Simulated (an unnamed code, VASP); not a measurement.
# ZnGeP2 in two plane-wave programs

One calculation is typed for both programs; each brings its own data sets. How far apart do they land? The cell is taken from a series of runs on this material, whose earlier steps may have relaxed, scaled, displaced or heated it; both programs get it as it stands.

Method: plane waves, with VASP 6.6.1 beside it; PBE, in the unnamed code.

## Step 1: Starting point

It takes space group I-42d (No. 122, tetragonal). Conventional cell: a = 5.460 Å, b = 5.460 Å, c = 10.760 Å, α = 90.00°, β = 90.00°, γ = 90.00°. Nearest to Zn lie 4 P at 2.36 Å. Nearest to Ge lie 4 P at 2.34 Å. Nearest to P lie 2 Ge at 2.34 Å and 2 Zn at 2.36 Å. Farther neighbours are not listed.

Coordinates:

```xyz
8
Lattice="-2.7300 2.7300 5.3800 2.7300 -2.7300 5.3800 2.7300 2.7300 -5.3800" Properties=species:S:1:pos:R:3 pbc="T T T"
Zn    0.0000    0.0000    0.0000
Zn    0.0000    2.7300    2.6900
Ge    0.0000    0.0000    5.3800
Ge    2.7300    0.0000    2.6900
P     1.3807    1.3650    1.3450
P     1.3650    4.0793   -1.3450
P     1.3493    1.3650    6.7250
P     1.3650   -1.3493    4.0350
```

## Step 2: VASP: dielectric response, PBE

The response to a field tests empty states and converges slowly with the mesh.

Lines of VASP's logs that name or quote its potential files are left out.

INCAR reads:

```
SYSTEM = ZnGeP2
PREC = Accurate
ENCUT = 410
EDIFF = 1E-08
NELM = 120
ISMEAR = 0
SIGMA = 0.01
LREAL = .FALSE.
ALGO = Normal
GGA = PE
NBANDS = 44
LORBIT = 11
LWAVE = .FALSE.
LCHARG = .FALSE.
ISIF = 2
LEPSILON = .TRUE.
LASPH = .TRUE.
GGA_COMPAT = .FALSE.
EFERMI = MIDGAP
KPAR = 2
```

POSCAR reads:

```
ZnGeP2
1.0
   -2.7300000000      2.7300000000      5.3800000000
    2.7300000000     -2.7300000000      5.3800000000
    2.7300000000      2.7300000000     -5.3800000000
Zn Ge P
2 2 4
Direct
    0.0000000000      0.0000000000      0.0000000000
    0.7500000000      0.2500000000      0.5000000000
    0.5000000000      0.5000000000      0.0000000000
    0.2500000000      0.7500000000      0.5000000000
    0.3750000000      0.3778799897      0.5028799897
    0.6221200103      0.1250000000      0.9971200103
    0.8750000000      0.8721200103      0.4971200103
    0.1278799897      0.6250000000      0.0028799897
```

KPOINTS reads:

```
Automatic mesh
0
Gamma
6 6 6
0 0 0
```

The projector-augmented-wave data sets are Zn, Ge_d and P (PBE family, release 64).

On the command line:

```bash
$ mpirun -np 2 vasp_std
```

Numbers of over 12 decimals in the logs are rounded to 6 here.

The log of the run:

```text
[banner, memory and clock lines left out]
running    2 mpi-ranks, on    1 nodes
 distrk:  each k-point on    1 cores,    2 groups
 distr:  one band on    1 cores,    1 groups

 POSCAR found type information on POSCAR ZnGeP
 POSCAR found :  3 types and       8 ions
 LDA part: xc-table for (Slater+PW92), standard interpolation
 POSCAR, INCAR and KPOINTS ok, starting setup
 FFT: planning ... GRIDC
 FFT: planning ... GRID_SOFT
 FFT: planning ... GRID
 WAVECAR not read
 entering main loop
       N       E                     dE             d eps       ncg     rms          rms(c)
DAV:   1     0.628282295468E+03    0.62828E+03   -0.29217E+04  3148   0.264E+03
DAV:   2     0.754584621199E+02   -0.55282E+03   -0.53528E+03  2648   0.729E+02
DAV:   3    -0.290662866236E+02   -0.10452E+03   -0.10283E+03  2884   0.189E+02
DAV:   4    -0.355470758957E+02   -0.64808E+01   -0.64521E+01  3248   0.536E+01
DAV:   5    -0.356995010049E+02   -0.15243E+00   -0.15228E+00  3160   0.879E+00    0.105E+01
DAV:   6    -0.345706943673E+02    0.11288E+01   -0.31639E+00  3604   0.345E+01    0.726E+00
DAV:   7    -0.345490184790E+02    0.21676E-01   -0.23935E+00  3136   0.808E+00    0.322E+00
DAV:   8    -0.345395680264E+02    0.94505E-02   -0.79690E-02  3168   0.191E+00    0.141E+00
DAV:   9    -0.345380545041E+02    0.15135E-02   -0.26280E-02  3504   0.115E+00    0.205E-01
DAV:  10    -0.345381545875E+02   -0.10008E-03   -0.27254E-03  3200   0.608E-01    0.106E-01
DAV:  11    -0.345384351155E+02   -0.28053E-03   -0.59954E-04  3056   0.202E-01    0.592E-02
DAV:  12    -0.345385011422E+02   -0.66027E-04   -0.12318E-04  3024   0.132E-01    0.110E-02
DAV:  13    -0.345385098518E+02   -0.87096E-05   -0.27037E-05  3104   0.385E-02    0.555E-03
DAV:  14    -0.345385112063E+02   -0.13545E-05   -0.29452E-06  3332   0.936E-03    0.194E-03
DAV:  15    -0.345385113948E+02   -0.18856E-06   -0.64010E-07  2972   0.638E-03    0.110E-03
DAV:  16    -0.345385114143E+02   -0.19494E-07   -0.49400E-08  2908   0.196E-03    0.412E-04
DAV:  17    -0.345385113975E+02    0.16831E-07   -0.98003E-09  1832   0.701E-04    0.155E-04
DAV:  18    -0.345385113795E+02    0.18033E-07   -0.15341E-09  1620   0.288E-04    0.908E-05
DAV:  19    -0.345385113726E+02    0.68103E-08   -0.46132E-10  1600   0.261E-04
   1 F= -.34538511E+02 E0= -.34538511E+02  d E =0.000000E+00
 Linear response reoptimize wavefunctions to high precision
DAV:   1    -0.345385113735E+02   -0.83492E-09   -0.28529E-10  1596   0.125E-04
DAV:   2    -0.345385113734E+02    0.61846E-10   -0.63811E-11  1584   0.598E-05
 Linear response G [H, r] |phi>, progress :
  Direction:   1
       N       E                     dE             d eps       ncg     rms
RMM:   1    -0.110028436448E+03   -0.11003E+03    0.50836E+03  2911   0.959E+02
RMM:   2    -0.178258186112E+03   -0.68230E+02   -0.17212E+02  5727   0.550E+01
RMM:   3    -0.180445156423E+03   -0.21870E+01   -0.15008E+01  6111   0.130E+01
RMM:   4    -0.180493920713E+03   -0.48764E-01   -0.49740E-01  6162   0.276E+00
RMM:   5    -0.180501323828E+03   -0.74031E-02   -0.52450E-02  6131   0.712E-01
RMM:   6    -0.180502130480E+03   -0.80665E-03   -0.57486E-03  6166   0.201E-01
RMM:   7    -0.180502287944E+03   -0.15746E-03   -0.21125E-04  6274   0.659E-02
RMM:   8    -0.180502348660E+03   -0.60716E-04   -0.13654E-03  6306   0.287E-02
RMM:   9    -0.180502357021E+03   -0.83606E-05   -0.38218E-04  6198   0.191E-02
RMM:  10    -0.180502372445E+03   -0.15425E-04    0.15202E-04  6086   0.165E-02
RMM:  11    -0.180502357377E+03    0.15069E-04    0.12518E-05  5984   0.159E-02
RMM:  12    -0.180502364468E+03   -0.70914E-05    0.91138E-05  5924   0.158E-02
RMM:  13    -0.180502359661E+03    0.48067E-05    0.18482E-04  5879   0.158E-02
 Linear response G [H, r] |phi>, progress :
  Direction:   2
       N       E                     dE             d eps       ncg     rms
RMM:   1    -0.110445423961E+03   -0.11045E+03    0.50916E+03  2910   0.958E+02
RMM:   2    -0.176057208350E+03   -0.65612E+02   -0.18110E+02  5722   0.550E+01
RMM:   3    -0.178244884563E+03   -0.21877E+01   -0.16950E+01  6101   0.131E+01
RMM:   4    -0.178306245247E+03   -0.61361E-01   -0.52060E-01  6148   0.280E+00
RMM:   5    -0.178313403040E+03   -0.71578E-02   -0.66461E-02  6103   0.756E-01
RMM:   6    -0.178314339660E+03   -0.93662E-03   -0.10265E-02  6120   0.217E-01
RMM:   7    -0.178314437192E+03   -0.97532E-04   -0.45035E-04  6219   0.708E-02
RMM:   8    -0.178314609686E+03   -0.17249E-03   -0.23624E-03  6338   0.288E-02
RMM:   9    -0.178314609406E+03    0.28011E-06   -0.13561E-03  6273   0.173E-02
RMM:  10    -0.178314632179E+03   -0.22774E-04   -0.78742E-04  6155   0.139E-02
RMM:  11    -0.178314638134E+03   -0.59544E-05   -0.29391E-04  6066   0.130E-02
RMM:  12    -0.178314634574E+03    0.35596E-05   -0.75887E-04  6002   0.127E-02
RMM:  13    -0.178314645914E+03   -0.11340E-04   -0.24082E-05  5971   0.127E-02
 Linear response G [H, r] |phi>, progress :
  Direction:   3
[...]
RMM:  13    -0.179492237174E+03    0.11608E-04    0.64203E-05  5907   0.154E-02
 Linear response to external field (no local field effect), progress :
  Direction:   1
       N       E                     dE             d eps       ncg     rms          rms(c)
RMM:   1    -0.734916748468E+00   -0.73492E+00    0.21498E+01  2983   0.300E+01
[...]
N       E                     dE             d eps       ncg     rms          rms(c)
RMM:   1    -0.728874781107E+00   -0.72887E+00    0.21574E+01  2990   0.303E+01
RMM:   2    -0.525864176531E+01   -0.45298E+01   -0.14611E+00  5784   0.387E+00
RMM:   3    -0.534072963573E+01   -0.82088E-01   -0.20131E-01  5578   0.939E-01
RMM:   4    -0.534384066360E+01   -0.31110E-02   -0.16260E-02  5687   0.270E-01
RMM:   5    -0.534413031239E+01   -0.28965E-03   -0.24310E-03  5755   0.804E-02
RMM:   6    -0.534419098113E+01   -0.60669E-04   -0.36425E-04  5692   0.251E-02
RMM:   7    -0.534420094222E+01   -0.99611E-05   -0.55190E-05  5755   0.876E-03
RMM:   8    -0.534420210391E+01   -0.11617E-05   -0.73621E-06  5675   0.315E-03
RMM:   9    -0.534420241132E+01   -0.30741E-06    0.89971E-05  5375   0.135E-03
RMM:  10    -0.534420247545E+01   -0.64133E-07    0.19640E-05  4903   0.747E-04
RMM:  11    -0.534420249939E+01   -0.23933E-07    0.90543E-06  4556   0.566E-04
RMM:  12    -0.534420250845E+01   -0.90654E-08    0.23100E-06  4296   0.489E-04
RMM:  13    -0.534420247980E+01    0.28650E-07    0.27140E-06  4190   0.467E-04
RMM:  14    -0.534420251214E+01   -0.32337E-07   -0.12214E-06  4121   0.456E-04
RMM:  15    -0.534420249063E+01    0.21507E-07   -0.83933E-07  4087   0.450E-04
 change of polarisation eV/A/(eV/A) component  3 :    -0.912    -0.513    10.688
 dielectric tensor                  component  3 :    -1.029    -0.579    13.059
 Linear response to external field, progress :
  Direction:   1
       N       E                     dE             d eps       ncg     rms          rms(c)
RMM:   1    -0.726980236230E+00   -0.72698E+00    0.21237E+01  6752   0.300E+01
RMM:   2    -0.512515733825E+01   -0.43982E+01   -0.13233E+00 13216   0.393E+00    0.319E+00
RMM:   3    -0.499911325716E+01    0.12604E+00   -0.42186E-01 12808   0.205E+00    0.175E+00
RMM:   4    -0.512516420249E+01   -0.12605E+00   -0.25318E-01 13416   0.154E+00    0.537E-01
RMM:   5    -0.519314570673E+01   -0.67982E-01   -0.24665E-02 13177   0.485E-01    0.206E-01
RMM:   6    -0.522502169596E+01   -0.31876E-01   -0.19779E-03 13144   0.155E-01    0.678E-02
RMM:   7    -0.523500187190E+01   -0.99802E-02   -0.50549E-04 13056   0.646E-02    0.241E-02
RMM:   8    -0.523737050058E+01   -0.23686E-02   -0.32465E-05 12835   0.252E-02    0.677E-03
RMM:   9    -0.523776470255E+01   -0.39420E-03   -0.36418E-05 12743   0.850E-03    0.168E-03
RMM:  10    -0.523796393161E+01   -0.19923E-03    0.16391E-06 12983   0.355E-03    0.115E-03
RMM:  11    -0.523794462135E+01    0.19310E-04   -0.21994E-05 13338   0.151E-03    0.343E-04
RMM:  12    -0.523794584860E+01   -0.12273E-05   -0.14265E-05 13382   0.755E-04    0.143E-04
RMM:  13    -0.523794994271E+01   -0.40941E-05   -0.16486E-05 12718   0.541E-04    0.769E-05
RMM:  14    -0.523794976181E+01    0.18090E-06   -0.15323E-05 10895   0.457E-04    0.147E-05
RMM:  15    -0.523794911380E+01    0.64801E-06   -0.15359E-05  9066   0.434E-04    0.610E-06
 change of polarisation eV/A/(eV/A) component  1 :     9.811     0.038    -0.520
 dielectric tensor                  component  1 :    12.069     0.042    -0.586
 Linear response to external field, progress :
  Direction:   2
       N       E                     dE             d eps       ncg     rms          rms(c)
RMM:   1    -0.726978111533E+00   -0.72698E+00    0.21237E+01  6752   0.300E+01
RMM:   2    -0.512511280151E+01   -0.43981E+01   -0.13167E+00 13207   0.393E+00    0.319E+00
RMM:   3    -0.499931001668E+01    0.12580E+00   -0.42455E-01 12811   0.205E+00    0.175E+00
RMM:   4    -0.512530587970E+01   -0.12600E+00   -0.25410E-01 13426   0.154E+00    0.537E-01
RMM:   5    -0.519302621256E+01   -0.67720E-01   -0.24324E-02 13184   0.484E-01    0.206E-01
RMM:   6    -0.522503492965E+01   -0.32009E-01   -0.21383E-03 13153   0.155E-01    0.677E-02
RMM:   7    -0.523496742475E+01   -0.99325E-02   -0.55778E-04 13030   0.644E-02    0.241E-02
RMM:   8    -0.523736418548E+01   -0.23968E-02   -0.46914E-05 12840   0.253E-02    0.679E-03
RMM:   9    -0.523775101395E+01   -0.38683E-03   -0.27180E-05 12765   0.848E-03    0.167E-03
RMM:  10    -0.523794534645E+01   -0.19433E-03    0.17044E-05 12993   0.352E-03    0.113E-03
RMM:  11    -0.523792785258E+01    0.17494E-04   -0.12043E-05 13353   0.150E-03    0.342E-04
RMM:  12    -0.523792779092E+01    0.61660E-07   -0.21199E-05 13414   0.758E-04    0.146E-04
RMM:  13    -0.523793269260E+01   -0.49017E-05   -0.29488E-05 12734   0.546E-04    0.785E-05
RMM:  14    -0.523793240558E+01    0.28702E-06   -0.23524E-05 10930   0.464E-04    0.177E-05
RMM:  15    -0.523793186619E+01    0.53939E-06   -0.25213E-05  9082   0.442E-04    0.727E-06
 change of polarisation eV/A/(eV/A) component  2 :    -0.906     9.811     0.007
 dielectric tensor                  component  2 :    -1.022    12.069     0.008
 Linear response to external field, progress :
  Direction:   3
       N       E                     dE             d eps       ncg     rms          rms(c)
RMM:   1    -0.728874500680E+00   -0.72887E+00    0.21574E+01  4583   0.303E+01
RMM:   2    -0.525862302186E+01   -0.45297E+01   -0.14608E+00  8904   0.387E+00    0.319E+00
RMM:   3    -0.518922533079E+01    0.69398E-01   -0.30559E-01  8649   0.187E+00    0.180E+00
RMM:   4    -0.536751234617E+01   -0.17829E+00   -0.25720E-01  9080   0.170E+00    0.391E-01
RMM:   5    -0.541686461843E+01   -0.49352E-01   -0.15876E-02  8773   0.483E-01    0.985E-02
RMM:   6    -0.544122739238E+01   -0.24363E-01   -0.14143E-03  8956   0.155E-01    0.387E-02
RMM:   7    -0.544319381393E+01   -0.19664E-02   -0.13658E-04  8548   0.492E-02    0.103E-02
RMM:   8    -0.544587196322E+01   -0.26781E-02   -0.67038E-06  8719   0.207E-02    0.457E-03
RMM:   9    -0.544569084075E+01    0.18112E-03    0.78783E-05  8736   0.684E-03    0.132E-03
RMM:  10    -0.544571021121E+01   -0.19370E-04    0.56949E-05  8553   0.263E-03    0.518E-04
RMM:  11    -0.544575512801E+01   -0.44917E-04   -0.39953E-05  8899   0.122E-03    0.163E-04
RMM:  12    -0.544573980261E+01    0.15325E-04   -0.14530E-05  8980   0.688E-04    0.684E-05
RMM:  13    -0.544573950377E+01    0.29883E-06   -0.24743E-05  8070   0.490E-04    0.219E-05
RMM:  14    -0.544574149290E+01   -0.19891E-05   -0.14663E-05  6557   0.428E-04    0.101E-05
RMM:  15    -0.544574167359E+01   -0.18069E-06   -0.11353E-05  5486   0.404E-04    0.553E-06
 change of polarisation eV/A/(eV/A) component  3 :    -0.737    -0.011    10.177
 dielectric tensor                  component  3 :    -0.832    -0.012    12.482
 Born effective charges drift removed
```

Parts of OUTCAR (step 2):

```text
ion  position               nearest neighbor table
   1  0.000  0.000  0.000-   7 2.36   8 2.36   6 2.36   5 2.36
   2  0.750  0.250  0.500-   6 2.36   7 2.36   5 2.36   8 2.36
   3  0.500  0.500  0.000-   7 2.34   6 2.34   5 2.34   8 2.34
   4  0.250  0.750  0.500-   6 2.34   5 2.34   7 2.34   8 2.34
   5  0.375  0.378  0.503-   3 2.34   4 2.34   2 2.36   1 2.36
   6  0.622  0.125  0.997-   4 2.34   3 2.34   2 2.36   1 2.36
   7  0.875  0.872  0.497-   3 2.34   4 2.34   1 2.36   2 2.36
   8  0.128  0.625  0.003-   3 2.34   4 2.34   1 2.36   2 2.36

  LATTYP: Found a body centered tetragonal cell.
 ALAT       =     5.4600000000
 C/A-ratio  =     1.9706959707

 Subroutine GETGRP returns: Found  8 space group operations
 (whereof  4 operations were pure point group operations)

The static configuration has the point symmetry S_4 .
 The point group associated with its full space group is D_2d.

 Found     30 irreducible k-points:

   k-points           NKPTS =     30   k-points in BZ     NKDIM =     30   number of bands    NBANDS=     44

   dimension x,y,z NGX =    48 NGY =   48 NGZ =   48
   dimension x,y,z NGXF=    96 NGYF=   96 NGZF=   96

   ENCUT  =  410.0 eV  30.13 Ry    5.49 a.u.  10.93 10.93 10.93*2*pi/ulx,y,z

   NELECT =      72.0000    total number of electrons

 k-points in reciprocal lattice and weights: Automatic mesh
   0.00000000  0.00000000  0.00000000       0.005
   0.16666667  0.00000000 -0.00000000       0.037
   0.33333333  0.00000000 -0.00000000       0.037
   0.50000000  0.00000000  0.00000000       0.019
   0.16666667  0.16666667 -0.00000000       0.037
   0.33333333  0.16666667 -0.00000000       0.074
   0.50000000  0.16666667  0.00000000       0.074
  -0.33333333  0.16666667 -0.00000000       0.074
  -0.16666667  0.16666667  0.00000000       0.019
[...]
-0.33333333 -0.33333333  0.33333333       0.009
   0.50000000  0.50000000  0.50000000       0.005

 average (electrostatic) potential at core
       1 -34.8720       2 -34.8720       3 -75.1839       4 -75.1839       5 -84.0621
       6 -84.0621       7 -84.0621       8 -84.0621

  Total        1.5470637      1.5470637      1.5865804      0.0000000     -0.0000000      0.0000000
  in kB       15.4543669     15.4543669     15.8491187      0.0000000     -0.0000000      0.0000000
  external PRESSURE =      15.5859508 kB  Pullay stress =       0.0000000 kB

  energy-cutoff  :      410.00
  volume of cell :      160.39
      direct lattice vectors                 reciprocal lattice vectors
    -2.730000000  2.730000000  5.380000000     0.000000000  0.183150183  0.092936803
     2.730000000 -2.730000000  5.380000000     0.183150183  0.000000000  0.092936803
     2.730000000  2.730000000 -5.380000000     0.183150183  0.183150183  0.000000000

 POSITION                                       TOTAL-FORCE (eV/Angst)
 -----------------------------------------------------------------------------------
      0.00000      0.00000      0.00000         0.000000     -0.000000      0.000000
      0.00000      2.73000      2.69000         0.000000     -0.000000      0.000000
      0.00000      0.00000      5.38000         0.000000     -0.000000      0.000000
      2.73000      0.00000      2.69000         0.000000     -0.000000     -0.000000
      1.38072      1.36500      1.34500         0.027372     -0.000000      0.000000
      1.36500      4.07928     -1.34500         0.000000     -0.027372      0.000000
      1.34928      1.36500      6.72500        -0.027372      0.000000      0.000000
      1.36500     -1.34928      4.03500         0.000000      0.027372      0.000000
 -----------------------------------------------------------------------------------
    total drift:                               -0.000006     -0.000006     -0.000007

 MACROSCOPIC STATIC DIELECTRIC TENSOR (including local field effects in DFT)
 ------------------------------------------------------
          12.069453     0.000000     0.000000
           0.000000    12.069453     0.000000
          -0.000000     0.000000    12.481752
 ------------------------------------------------------

 PIEZOELECTRIC TENSOR (including local field effects)  for field in x, y, z        (C/m^2)
          XX          YY          ZZ          XY          YZ          ZX
  --------------------------------------------------------------------------------
  x     0.00000     0.00000     0.00000     0.00000    -0.56897     0.00000
  y     0.00000    -0.00000    -0.00000     0.00000     0.00000    -0.56897
  z     0.00000     0.00000     0.00000    -0.61946     0.00000     0.00000

 BORN EFFECTIVE CHARGES (including local field effects) (in |e|, cummulative output)
 ---------------------------------------------------------------------------------
 ion    1
    1     1.67821     0.08344    -0.00000
    2    -0.08344     1.67821     0.00000
    3     0.00000    -0.00000     1.50414
 ion    2
    1     1.67821    -0.08344     0.00000
    2     0.08344     1.67821     0.00000
    3     0.00000    -0.00000     1.50414
 ion    3
    1     2.08745    -0.25605    -0.00000
    2     0.25605     2.08745     0.00000
    3     0.00000    -0.00000     2.25841
 ion    4
    1     2.08745     0.25605     0.00000
    2    -0.25605     2.08745     0.00000
    3     0.00000    -0.00000     2.25841
 ion    5
    1    -1.77457     0.00000     0.00000
    2     0.00000    -1.99109     0.08225
    3     0.00000    -0.04545    -1.88127
 ion    6
    1    -1.99109     0.00000    -0.08225
    2     0.00000    -1.77457     0.00000
    3     0.04545     0.00000    -1.88127
 ion    7
    1    -1.77457     0.00000    -0.00000
    2     0.00000    -1.99109    -0.08225
    3     0.00000     0.04545    -1.88127
 ion    8
    1    -1.99109     0.00000     0.08225
    2     0.00000    -1.77457    -0.00000
    3    -0.04545     0.00000    -1.88127
```

[end of part 1 of 2]

[Lines on the potential files, build, host, timing and source positions are cut from VASP's logs without a mark.]

[Logs are printed without paths, hosts, clocks, repeated set-up lines and the standing remarks that a program may print on its own settings, such as how far it seeks lower states.]

[Hosts, paths, dates, database ids (printed as entryN), source tags and the programs' standing remarks are cut or masked in the printed files.]

[VASP runs that did not converge can be left out without a line of their own.]
